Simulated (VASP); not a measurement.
# FeAs (Westerveldite): cell size against the level of theory, part 4 of 4

Aim: relax FeAs (Westerveldite) at several levels and hold each cell against experiment. The start is a cell from a database of measured crystal structures.

VASP 6.6.1, plane waves and PAW; the level of theory is named at each step.

So far. Step 4 (Relaxation with r2SCAN): It ends at 14.23 Å³/atom, +3.0 % from the start, with -0.01 GPa left. The conventional cell has a = 5.598, b = 3.384 and c = 6.011 Å. The largest moment is 2.23 μB. Step 6 (Relaxation with optB88-vdW): It ends at 13.59 Å³/atom, -1.7 % from the start, with -0.02 GPa left. The conventional cell has a = 5.389, b = 3.356 and c = 6.011 Å. The largest moment is 0.57 μB.

The database entry behind the starting cell differs from later determinations by our own check (old inner coordinates), so it need not match the best structure at ambient conditions.

## Step 7: Relaxation with optB86b-vdW

This step: optB86b-vdW, spin-polarised from a ferromagnetic start; plane waves and PAW (Fe, As) (VASP 6.6.1).

optB86b-vdW pairs nonlocal correlation with a less repulsive exchange of B86b form.

Input file INCAR:

```
SYSTEM = FeAs
PREC = Accurate
ENCUT = 520
EDIFF = 1E-06
NELM = 100
ISMEAR = -1
SIGMA = 0.05
LREAL = .FALSE.
ALGO = Normal
GGA = MK
AGGAC = 0
LUSE_VDW = .TRUE.
PARAM1 = 0.1234
PARAM2 = 1
LASPH = .TRUE.
NBANDS = 45
ISPIN = 2
MAGMOM = 3 3 3 3 0 0 0 0
LMAXMIX = 4
LORBIT = 11
LWAVE = .FALSE.
LCHARG = .FALSE.
KPAR = 8
IBRION = 2
NSW = 60
ISIF = 3
EDIFFG = -0.01
```

Input file POSCAR:

```
FeAs
1.0
    5.4390000000      0.0000000000      0.0000000000
    0.0000000000      3.3730000000      0.0000000000
    0.0000000000      0.0000000000      6.0280000000
Fe As
4 4
Direct
    0.9900000000      0.7500000000      0.1900000000
    0.0100000000      0.2500000000      0.8100000000
    0.5100000000      0.2500000000      0.6900000000
    0.4900000000      0.7500000000      0.3100000000
    0.8000000000      0.7500000000      0.5800000000
    0.2000000000      0.2500000000      0.4200000000
    0.7000000000      0.2500000000      0.0800000000
    0.3000000000      0.7500000000      0.9200000000
```

Input file KPOINTS:

```
Automatic mesh
0
Gamma
4 6 3
0 0 0
```

The projector-augmented-wave data sets are Fe and As (PBE family, release 64).

On the command line:

```
$ mpirun -np 8 vasp_std
```

Output:

```text
[... set-up lines as in an earlier step ...]
 entering main loop
       N       E                     dE             d eps       ncg     rms          rms(c)
DAV:   1     0.418827214407E+03    0.41883E+03   -0.21041E+04  4320   0.125E+03
DAV:   2    -0.411890244408E+01   -0.42295E+03   -0.39460E+03  4340   0.306E+02
DAV:   3    -0.409250235152E+02   -0.36806E+02   -0.33607E+02  5010   0.104E+02
DAV:   4    -0.423235765367E+02   -0.13986E+01   -0.13807E+01  5303   0.195E+01
[...]
DAV:  15    -0.384225540277E+02   -0.27898E-05   -0.12143E-05  5980   0.333E-02    0.164E-02
DAV:  16    -0.384225525930E+02    0.14348E-05   -0.24063E-06  3280   0.171E-02    0.596E-03
DAV:  17    -0.384225527138E+02   -0.12085E-06   -0.57531E-07  2495   0.796E-03
   1 F= -.38422553E+02 E0= -.38388159E+02  d E =-.384226E+02  mag=     2.7337
[... from here on, the cycles between the ionic steps are left out ...]
   2 F= -.38518104E+02 E0= -.38484102E+02  d E =-.955511E-01  mag=     1.8575
   3 F= -.38565124E+02 E0= -.38531820E+02  d E =-.142572E+00  mag=     2.1782
   4 F= -.38615169E+02 E0= -.38581974E+02  d E =-.500446E-01  mag=     2.0545
   5 F= -.38617334E+02 E0= -.38584020E+02  d E =-.522100E-01  mag=     2.0244
   6 F= -.38625901E+02 E0= -.38592924E+02  d E =-.856691E-02  mag=     2.0670
   7 F= -.38626032E+02 E0= -.38593106E+02  d E =-.869797E-02  mag=     2.0732
   8 F= -.38631511E+02 E0= -.38598468E+02  d E =-.547846E-02  mag=     2.0313
   9 F= -.38631715E+02 E0= -.38598641E+02  d E =-.568277E-02  mag=     2.0224
  10 F= -.38632695E+02 E0= -.38599746E+02  d E =-.979660E-03  mag=     2.0116
  11 F= -.38632874E+02 E0= -.38600128E+02  d E =-.115941E-02  mag=     1.9993
  12 F= -.38632968E+02 E0= -.38600147E+02  d E =-.125311E-02  mag=     2.0041
  13 F= -.38633090E+02 E0= -.38600547E+02  d E =-.122282E-03  mag=     2.0164
  14 F= -.38633093E+02 E0= -.38600529E+02  d E =-.125071E-03  mag=     2.0156
  15 F= -.38633232E+02 E0= -.38600875E+02  d E =-.138636E-03  mag=     2.0172
  16 F= -.38633318E+02 E0= -.38601411E+02  d E =-.224372E-03  mag=     2.0210
  17 F= -.38633456E+02 E0= -.38601834E+02  d E =-.138128E-03  mag=     2.0203
  18 F= -.38633771E+02 E0= -.38603080E+02  d E =-.453821E-03  mag=     2.0175
  19 F= -.38633817E+02 E0= -.38605189E+02  d E =-.499811E-03  mag=     2.0035
  20 F= -.38633916E+02 E0= -.38604355E+02  d E =-.598371E-03  mag=     2.0112
[...]
hard stop encountered!  aborting job ...
[...]
soft stop encountered!  aborting job ...
  21 F= -.38635838E+02 E0= -.38606692E+02  d E =-.582913E-01  mag=     2.0130
 deleting file STOPCAR
```

Run time: 31 min. Hardware: 8 MPI ranks of AMD EPYC 7R43, shared host; peak memory 5.3 GiB.

The run was stopped at its time limit, by a STOPCAR file.

By then 20 ionic steps had been finished.

More ranks or a longer limit would be the way on, or going on from the last geometry.

## Step 8: The cells as a table

This step: relaxed cells at several levels; plane waves and PAW (VASP 6.6.1).

This step runs nothing: it gathers the runs above.

Lengths are those of the conventional cell; cost is the wall time of each run, as given at its step, times its ranks, without the set-up around it. Results by level, by row:

```
     level  volume (Å³/atom)  change from the start (%)  a (Å)  b (Å)  c (Å)  largest site moment (μB)  cost (core minutes)
       LDA              12.6                       -8.8  5.225    3.3  5.848                     0.277                 64.1
    PBEsol             12.86                         -7  5.339  3.254  5.922                     0.514                  132
    r2SCAN             14.23                          3  5.598  3.384  6.011                     2.233                  300
optB88-vdW             13.59                       -1.7  5.389  3.356  6.011                     0.572                  211
```

## Step 9: Outcome

```yaml
volume_lda: 12.60 Å³/atom
volume_pbesol: 12.86 Å³/atom
volume_r2scan: 14.23 Å³/atom
volume_optb88_vdw: 13.59 Å³/atom
```

What this shows: For FeAs (Westerveldite) the levels give volumes between 12.60 Å³/atom (LDA) and 14.23 Å³/atom (r2SCAN), a spread of 12.9 %, while the cost of the finished runs spans a factor of 4.7. Within 1 % of experiment on every length: optB88-vdW. The nearest is optB88-vdW. Thermal and zero-point expansion, often some tenths of a per cent in length, bear on this order: with the measured lengths lowered by an assumed 0.4 % the nearest is still optB88-vdW. The costs hold the number of ionic steps as well as the price of the functional. LDA and r2SCAN ended with a moment of the cell far from the others (1.0 and 8.1 against about 2.0 μB), so in another magnetic state, which bears on the volume. Within 0.02 Å all end in space group Pnma; the runs can't lower the symmetry of the start. The k-sampling is coarse for a metal, so the Fermi level, moments, pressures and the shape of the cell carry errors. Only the typed magnetic starts were tried, so the magnetic ground state may differ and with it the other results. Only ferromagnetic starts were used, while the crystal orders antiferromagnetically, so what depends on the order belongs to another state. Not obtained: r2SCAN + rVV10, because the run hit its time limit. Not obtained: optB86b-vdW, because the run hit its time limit. The largest site moment differs between levels, from 0.28 μB (LDA) to 2.23 μB (r2SCAN); larger moments and larger volumes go together in magnets, so the two can't be judged apart. Each is a single relaxation on the plane waves of the start cell, so larger changes of volume carry a basis-set error that was not tested here.

Calculation against experiment:

```
              quantity  measured             LDA          PBEsol          r2SCAN      optB88-vdW
lattice constant a (Å)   5.43927  5.225 (-3.9 %)  5.339 (-1.8 %)  5.598 (+2.9 %)  5.389 (-0.9 %)
lattice constant b (Å)   3.37252  3.300 (-2.1 %)  3.254 (-3.5 %)  3.384 (+0.3 %)  3.356 (-0.5 %)
lattice constant c (Å)   6.02573  5.848 (-2.9 %)  5.922 (-1.7 %)  6.011 (-0.2 %)  6.011 (-0.3 %)
```

Measured values from arxiv:1205.3947 (2012).

How well it matches: For the lattice constant a, of the levels listed nearest comes optB88-vdW (-0.9 %) and farthest LDA (-3.9 %). For the lattice constant b, of the levels listed nearest comes r2SCAN (+0.3 %) and farthest PBEsol (-3.5 %). For the lattice constant c, of the levels listed nearest comes r2SCAN (-0.2 %) and farthest LDA (-2.9 %). The runs are ferromagnetic and the sample is antiferromagnetic, so the match is not graded. For lattice constants the calculation has a static lattice, without zero-point motion or thermal expansion (measured at up to 300 K).

[Lines on the potential files, build, host, timing and source positions are cut from VASP's logs without a mark.]

[Logs are printed without paths, hosts, clocks, repeated set-up lines and the standing remarks that a program may print on its own settings, such as how far it seeks lower states.]

[Hosts, paths, dates, database ids (printed as entryN), source tags and the programs' standing remarks are cut or masked in the printed files.]

[A measured line is paired with the nearest computed mode of its activity, which favours agreement.]

[In band tables of VASP the shares of atoms and orbitals are scaled to a sum of 1 inside the atoms' spheres.]
